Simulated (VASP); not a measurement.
# Mo2N (R-3m) in VASP: notebook, part 2 of 2

VASP 6.6.1. Earlier steps stand in the parts before.

**3. Single point, PBEsol (strain -0.0750 x Voigt [1, 1, 0, 0, 0, 0])**

Input file INCAR:

```
SYSTEM = Mo2N
  PREC = Accurate
  ENCUT = 600
  EDIFF = 1E-6
  ISMEAR = 0
  SIGMA = 0.15
  LREAL = .False.
  LASPH = .True.
  NELM = 120
  ALGO = Normal
  ISIF = 2
  LWAVE = .False.
  LCHARG = .False.
  GGA = PS
  NBANDS = 24
  GGA_COMPAT = .False.
```

Input file KPOINTS:

```
Automatic mesh
0
Gamma
  18 18 18
  0 0 0
```

Input file POSCAR:

```
Mo2N
1.0
    1.3292750788      0.7674573245      4.9251273304
   -1.3292750788      0.7674573245      4.9251273304
    0.0000000000     -1.5349146491      4.9251273304
Mo N
2 1
Direct
    0.2432557723      0.2432557723      0.2432557723
    0.7567442277      0.7567442277      0.7567442277
    0.0000000000      0.0000000000      0.0000000000
```

Potentials or basis: VASP PAW PBE potentials, release 64 (Mo_sv, N).

Run with:

```sh
$ cat potpaw_PBE.64/Mo_sv/POTCAR potpaw_PBE.64/N/POTCAR > POTCAR
$ mpirun -np 1 vasp_std > vasp.out
```

OUTCAR:

```text
SYSTEM = Mo2N
   PREC = Accurate
   ENCUT = 600
   EDIFF = 1E-6
   ISMEAR = 0
   LREAL = .False.
   LASPH = .True.
   NELM = 120
   ISIF = 2
   GGA = PS

 ion  position               nearest neighbor table
   1  0.243  0.243  0.243-   3 2.03   3 2.03   3 2.03   2 2.73   2 2.73   2 2.73   2 3.07   2 3.07
                             2 3.07
   2  0.757  0.757  0.757-   3 2.03   3 2.03   3 2.03   1 2.73   1 2.73   1 2.73   1 3.07   1 3.07
                             1 3.07
   3  0.000  0.000  0.000-   2 2.03   1 2.03   2 2.03   2 2.03   1 2.03   1 2.03

  LATTYP: Found a trigonal (rhomboedric) cell.
 ALAT       =     5.1587636310
 COS(alpha) =     0.8672090548

  Lattice vectors:

 A1 = (   1.3292750788,   0.7674573245,   4.9251273304)
 A2 = (  -1.3292750788,   0.7674573245,   4.9251273304)
 A3 = (   0.0000000000,  -1.5349146491,   4.9251273304)

Analysis of symmetry for initial positions (statically):
=====================================================================
 Subroutine PRICEL returns:
 Original cell was already a primitive cell.

 Routine SETGRP: Setting up the symmetry group for a
 trigonal (rhombohedral) supercell.

 Subroutine GETGRP returns: Found 12 space group operations
 (whereof 12 operations were pure point group operations)
 out of a pool of 12 trial point group operations.

The static configuration has the point symmetry D_3d.

Analysis of symmetry for dynamics (positions and initial velocities):
=====================================================================
 Subroutine PRICEL returns:
 Original cell was already a primitive cell.

 Routine SETGRP: Setting up the symmetry group for a
 trigonal (rhombohedral) supercell.

 Subroutine GETGRP returns: Found 12 space group operations
 (whereof 12 operations were pure point group operations)
 out of a pool of 12 trial point group operations.

The dynamic configuration has the point symmetry D_3d.

 Subroutine INISYM returns: Found 12 space group operations
 (whereof 12 operations are pure point group operations),
[... 117 lines left out ...]
     AMIX     =   0.40;   BMIX     =  1.00
     AMIX_MAG =   1.60;   BMIX_MAG =  1.00
  volume/ion in A,a.u.               =      10.05        67.81
  Fermi-wavevector in a.u.,A,eV,Ry     =   1.687201  3.188348 38.730996  2.846648
  Thomas-Fermi vector in A             =   2.769729
   LORBIT       =      0    0 simple, 1 ext, 2 COOP (PROOUT), +10 PAW based schemes
   GGA     = PS    functional components
   LHFCALC =     F    Hartree Fock is set to
   AEXX    =    0.0000 exact exchange contribution
   IVDW    =     0    specifies the selected vdW correction
   LEPSILON=     F    determine dielectric tensor
   LRPA    =     F    only Hartree local field effects (RPA)
 non-spin polarized calculation
 Gauss-broadening in eV      SIGMA  =   0.15
  energy-cutoff  :      600.00
  volume of cell :       30.15
 maximum number of plane-waves:      1022
 NGX is ok and might be reduce to    42
   NGX = 21   NGY = 21   NGZ = 21

 number of electron      33.0000001 magnetization

 Free energy of the ion-electron system (eV)
  ---------------------------------------------------
  ext. energy  EPLUGINS =         0.00000000
  ---------------------------------------------------
  free energy    TOTEN  =       -32.09063434 eV

  energy without entropy =      -32.07270702  energy(sigma->0) =      -32.08167068

 E-fermi :  15.7714     XC(G=0): -14.7643

 val. band max:       15.7632611701   @ k =   0.3333   0.2778   0.0000
 cond. band min:      15.7722455558   @ k =   0.2222   0.1667   0.1667
 fundamental gap:      0.0089843857
 Fermi energy:        15.7713930802

 k-point     1 :       0.0000    0.0000    0.0000
  band No.  band energies     occupation
      1     -45.7797      2.00000
      2     -45.5530      2.00000
      3     -20.8129      2.00000
      4     -19.3009      2.00000
      5     -18.9310      2.00000
      6     -18.9310      2.00000
[... 637 lines left out ...]
     23      21.3813      0.00000
     24      27.1329      0.00000

 [... further k-points ...]

------------------------ aborting loop because EDIFF is reached ----------------------------------------

  FORCE on cell =-STRESS in cart. coord.  units (eV):
  Direction    XX          YY          ZZ          XY          YZ          ZX
  --------------------------------------------------------------------------------------
  -------------------------------------------------------------------------------------
  Total       16.0488913     16.0488913     10.2916917      0.0000000     -0.0000000      0.0000000
  in kB      852.9386761    852.9386760    546.9650050      0.0000000     -0.0000000      0.0000000
  external PRESSURE =     750.9474524 kB  Pullay stress =       0.0000000 kB

 VOLUME and BASIS-vectors are now :
 -----------------------------------------------------------------------------
  energy-cutoff  :      600.00
  volume of cell :       30.15
      direct lattice vectors                 reciprocal lattice vectors
     1.329275079  0.767457325  4.925127330     0.376144869  0.217167341  0.067680145
    -1.329275079  0.767457325  4.925127330    -0.376144869  0.217167341  0.067680145
     0.000000000 -1.534914649  4.925127330     0.000000000 -0.434334682  0.067680145

 POSITION                                       TOTAL-FORCE (eV/Angst)
 -----------------------------------------------------------------------------------
      0.00000     -0.00000      3.59420        -0.000000      0.000000     -1.259442
      0.00000     -0.00000     11.18119        -0.000000     -0.000000      1.259442
      0.00000      0.00000      0.00000         0.000000     -0.000000      0.000000
 -----------------------------------------------------------------------------------
    total drift:                               -0.000000     -0.000000      0.000000

  FREE ENERGIE OF THE ION-ELECTRON SYSTEM (eV)
  ---------------------------------------------------
  free  energy   TOTEN  =       -32.0906343380 eV

  energy  without entropy=      -32.0727070226  energy(sigma->0) =      -32.08167068
```

stdout:

```text
POSCAR found type information on POSCAR MoN
 POSCAR found :  2 types and       3 ions
 scaLAPACK will be used
 -----------------------------------------------------------------------------
|                                                                             |
|                                                                             |
|     You enforced a specific xc type in the INCAR file but a different       |
|     I HOPE YOU KNOW WHAT YOU ARE DOING!                                     |
|                                                                             |
 -----------------------------------------------------------------------------

 LDA part: xc-table for (Slater+PW92), standard interpolation
 POSCAR, INCAR and KPOINTS ok, starting setup
 FFT: planning ... GRIDC
 FFT: planning ... GRID_SOFT
 FFT: planning ... GRID
 WAVECAR not read
 entering main loop
```

Run time: 23 min. Hardware: 1 thread of Oxide Virtual Turin-like, shared host; peak memory 0.57 GiB.

Results:

```
Free energy            : -32.0906 eV
Pressure               : 75.1 GPa
Largest force          : 1.259 eV/Å
Band gap on the k mesh : zero (an odd number of electrons rules out a gap without spin polarisation)
```

Forces in eV/Å, atoms in the order of the input:
```
Mo   0.000  0.000 -1.259
Mo   0.000  0.000  1.259
N    0.000  0.000  0.000
```

Stress tensor (GPa, compression positive):
```
85.29  0.00  0.00
 0.00 85.29  0.00
 0.00  0.00 54.70
```

Levels at points of the mesh, in eV from the Fermi level:
| k point | band 14 | band 15 | band 16 | band 17 | band 18 | band 19 |
| --- | --- | --- | --- | --- | --- | --- |
| (0.00, 0.00, 0.00) | -2.68 | -1.77 | -1.77 | -1.14 | 0.73 | 0.73 |
| (0.50, 0.00, 0.00) | -4.04 | -1.71 | -1.05 | -0.37 | 3.24 | 4.25 |
| (0.50, 0.50, 0.00) | -3.09 | -1.67 | 0.27 | 2.43 | 2.48 | 3.50 |
| (0.50, 0.50, 0.50) | -2.62 | -1.91 | -1.91 | -0.35 | -0.35 | -0.33 |

Caveat: the cell differs from its parent crystal (strain -0.0750 x Voigt [1, 1, 0, 0, 0, 0]); the stress differs along the axes, from 55 to 85 GPa; the PAW data sets were made with another functional, which shifts forces and pressure a little.

**4. Single point, PBEsol (strain -0.0500 x Voigt [1, 1, 0, 0, 0, 0])**

Input file INCAR:

```
SYSTEM = Mo2N
PREC = Accurate
ENCUT = 600
EDIFF = 1E-6
ISMEAR = 0
SIGMA = 0.15
LREAL = .False.
LASPH = .True.
NELM = 120
ALGO = Normal
ISIF = 2
LWAVE = .False.
LCHARG = .False.
GGA = PS
NBANDS = 24
GGA_COMPAT = .False.
```

Input file KPOINTS:

```
regular mesh
0
Gamma
  18 18 18
  0 0 0
```

Input file POSCAR:

```
Mo2N
1.0
    1.3652014322      0.7881994144      4.9251273304
   -1.3652014322      0.7881994144      4.9251273304
    0.0000000000     -1.5763988288      4.9251273304
Mo N
2 1
Direct
    0.2432557723      0.2432557723      0.2432557723
    0.7567442277      0.7567442277      0.7567442277
    0.0000000000      0.0000000000      0.0000000000
```

Potentials or basis: VASP PAW PBE potentials, release 64 (Mo_sv, N).

Run with:

```sh
$ cat potpaw_PBE.64/Mo_sv/POTCAR potpaw_PBE.64/N/POTCAR > POTCAR
$ mpirun -np 1 vasp_std > vasp.out
```

OUTCAR:

```text
SYSTEM = Mo2N
   PREC = Accurate
   ENCUT = 600
   EDIFF = 1E-6
   ISMEAR = 0
   LREAL = .False.
   LASPH = .True.
   NELM = 120
   ISIF = 2
   GGA = PS

 ion  position               nearest neighbor table
   1  0.243  0.243  0.243-   3 2.06   3 2.06   3 2.06   2 2.76   2 2.76   2 2.76   2 3.09   2 3.09
                             2 3.09
   2  0.757  0.757  0.757-   3 2.06   3 2.06   3 2.06   1 2.76   1 2.76   1 2.76   1 3.09   1 3.09
                             1 3.09
   3  0.000  0.000  0.000-   2 2.06   2 2.06   1 2.06   1 2.06   2 2.06   1 2.06

  LATTYP: Found a trigonal (rhomboedric) cell.
 ALAT       =     5.1712583080
[... 846 lines left out ...]
  --------------------------------------------------------------------------------------
  -------------------------------------------------------------------------------------
  Total        9.9747237      9.9747237      6.3390119      0.0000000      0.0000000      0.0000000
  in kB      502.5854361    502.5854362    319.3968236      0.0000000      0.0000000      0.0000000
  external PRESSURE =     441.5225653 kB  Pullay stress =       0.0000000 kB

 VOLUME and BASIS-vectors are now :
 -----------------------------------------------------------------------------
  energy-cutoff  :      600.00
  volume of cell :       31.80
      direct lattice vectors                 reciprocal lattice vectors
     1.365201432  0.788199414  4.925127330     0.366246320  0.211452411  0.067680145
    -1.365201432  0.788199414  4.925127330    -0.366246320  0.211452411  0.067680145
     0.000000000 -1.576398829  4.925127330     0.000000000 -0.422904822  0.067680145

 POSITION                                       TOTAL-FORCE (eV/Angst)
 -----------------------------------------------------------------------------------
      0.00000      0.00000      3.59420         0.000000     -0.000000     -0.743567
      0.00000      0.00000     11.18119         0.000000     -0.000000      0.743567
      0.00000      0.00000      0.00000         0.000000      0.000000     -0.000000
 -----------------------------------------------------------------------------------
    total drift:                               -0.000000     -0.000000      0.000000

  FREE ENERGIE OF THE ION-ELECTRON SYSTEM (eV)
  ---------------------------------------------------
  free  energy   TOTEN  =       -32.7852599735 eV

  energy  without entropy=      -32.7672789404  energy(sigma->0) =      -32.77626946
```

OSZICAR:

```text
N       E                     dE             d eps       ncg     rms          rms(c)
DAV:   1     0.364278812180E+03    0.36428E+03   -0.21750E+04 27848   0.163E+03
DAV:   2    -0.257513347187E+02   -0.39003E+03   -0.37429E+03 33576   0.487E+02
DAV:   3    -0.359650447307E+02   -0.10214E+02   -0.10084E+02 31120   0.846E+01
DAV:   4    -0.360198716735E+02   -0.54827E-01   -0.54802E-01 31152   0.653E+00
DAV:   5    -0.360202262861E+02   -0.35461E-03   -0.35461E-03 31616   0.489E-01    0.440E+01
DAV:   6    -0.331740318940E+02    0.28462E+01   -0.84259E+00 33160   0.265E+01    0.129E+01
DAV:   7    -0.328848905847E+02    0.28914E+00   -0.14405E+00 31856   0.114E+01    0.890E+00
DAV:   8    -0.327888633987E+02    0.96027E-01   -0.20526E-01 31272   0.486E+00    0.138E+00
DAV:   9    -0.327855670336E+02    0.32964E-02   -0.19265E-02 31616   0.125E+00    0.279E-01
DAV:  10    -0.327852712609E+02    0.29577E-03   -0.12804E-03 32120   0.395E-01    0.566E-02
DAV:  11    -0.327852582495E+02    0.13011E-04   -0.73458E-05 32592   0.107E-01    0.204E-02
DAV:  12    -0.327852604037E+02   -0.21542E-05   -0.51992E-06 32184   0.237E-02    0.911E-03
DAV:  13    -0.327852599735E+02    0.43021E-06   -0.70115E-07 15800   0.921E-03
   1 F= -.32785260E+02 E0= -.32776269E+02  d E =-.179810E-01
```

It took 31 min on 1 thread of Oxide Virtual Turin-like, shared host; peak memory 0.59 GiB.

What came out:

* Free energy: -32.7853 eV
* Pressure: 44.2 GPa
* Largest force: 0.744 eV/Å
* Band gap on the k mesh: zero (an odd number of electrons rules out a gap without spin polarisation)

Forces on the atoms (eV/Å):
```
Mo   0.000  0.000 -0.744
Mo   0.000  0.000  0.744
N    0.000  0.000  0.000
```

Caveat: the cell differs from its parent crystal (strain -0.0500 x Voigt [1, 1, 0, 0, 0, 0]); the stress differs along the axes, from 32 to 50 GPa; the PAW data sets were made with another functional, which shifts forces and pressure a little.

**5. Single point, PBEsol (strain -0.0250 x Voigt [1, 1, 0, 0, 0, 0])**

Input file INCAR:

```
ALGO = Normal ; EDIFF = 1E-6
ENCUT = 600 ; GGA = PS
GGA_COMPAT = F ; ISIF = 2
ISMEAR = 0 ; LASPH = T
LCHARG = F ; LREAL = F
LWAVE = F ; NBANDS = 24
NELM = 120 ; PREC = Accurate
SIGMA = 0.15
```

Input file KPOINTS:

```
k-points
0
Gamma
  18 18 18
```

Input file POSCAR:

```
Mo2N
1.0
    1.4011277857      0.8089415043      4.9251273304
   -1.4011277857      0.8089415043      4.9251273304
    0.0000000000     -1.6178830085      4.9251273304
Mo N
2 1
Direct
    0.2432557723      0.2432557723      0.2432557723
    0.7567442277      0.7567442277      0.7567442277
    0.0000000000      0.0000000000      0.0000000000
```

Run with:

```sh
$ cat potpaw_PBE.64/Mo_sv/POTCAR potpaw_PBE.64/N/POTCAR > POTCAR
$ mpirun -np 1 vasp_std > vasp.out
```

Run time: 37 min. Hardware: 1 thread of Oxide Virtual Turin-like, shared host; peak memory 0.61 GiB.

The run converged. Its results:

* Free energy: -33.1659 eV
* Pressure: 19.7 GPa
* Largest force: 0.340 eV/Å
* Band gap on the k mesh: zero (an odd number of electrons rules out a gap without spin polarisation)

Forces on the atoms (eV/Å):
```
Mo   0.000  0.000 -0.340
Mo   0.000  0.000  0.340
N    0.000  0.000  0.000
```

Stress tensor (GPa, compression positive):
```
22.30  0.00  0.00
 0.00 22.30  0.00
 0.00  0.00 14.43
```

Levels at points of the mesh, in eV from the Fermi level:
| k point | band 12 | band 13 | band 14 | band 15 | band 16 | band 17 | band 18 | band 19 | band 20 | band 21 |
| --- | --- | --- | --- | --- | --- | --- | --- | --- | --- | --- |
| (0.00, 0.00, 0.00) | -5.47 | -4.18 | -2.07 | -1.60 | -1.60 | -0.55 | 0.52 | 0.52 | 0.99 | 0.99 |
| (0.50, 0.00, 0.00) | -5.63 | -4.68 | -3.31 | -1.41 | -1.08 | -0.41 | 2.99 | 3.33 | 3.38 | 3.99 |
| (0.50, 0.50, 0.00) | -6.01 | -5.41 | -2.86 | -1.01 | 0.22 | 1.86 | 2.28 | 3.23 | 3.69 | 3.93 |
| (0.50, 0.50, 0.50) | -5.25 | -4.54 | -2.18 | -1.63 | -1.63 | -0.37 | -0.37 | 0.22 | 1.23 | 1.23 |

Caveat: the cell differs from its parent crystal (strain -0.0250 x Voigt [1, 1, 0, 0, 0, 0]); the stress differs along the axes, from 14 to 22 GPa; the PAW data sets were made with another functional, which shifts forces and pressure a little.

**6. Overview**

| cell | gap on the mesh (eV) | pressure (GPa) | largest force (eV/Å) |
| --- | --- | --- | --- |
| a = 5.147 Å, angles 29.1°, 3 atoms | none | 113.9 | 1.91 |
| a = 5.159 Å, angles 29.9°, 3 atoms | none | 75.1 | 1.26 |
| a = 5.171 Å, angles 30.6°, 3 atoms | none | 44.2 | 0.74 |
| a = 5.184 Å, angles 31.4°, 3 atoms | none | 19.7 | 0.34 |

Alike in all rows: task single point; level PBEsol; potentials or basis VASP PAW PBE potentials, release 64 (Mo_sv, N); no spin polarisation; k mesh 18 × 18 × 18; cutoff (eV) 600; smearing gaussian 0.15 eV.

Caveats: the PAW data sets were made with another functional, which shifts forces and pressure a little; the stress differs along the axes, from 85 to 129 GPa (at least some runs); the stress differs along the axes, from 55 to 85 GPa (at least some runs); the stress differs along the axes, from 32 to 50 GPa (at least some runs); the stress differs along the axes, from 14 to 22 GPa (at least some runs).

Total energies depend on the potentials used, so only differences within one code and one set of settings carry meaning.
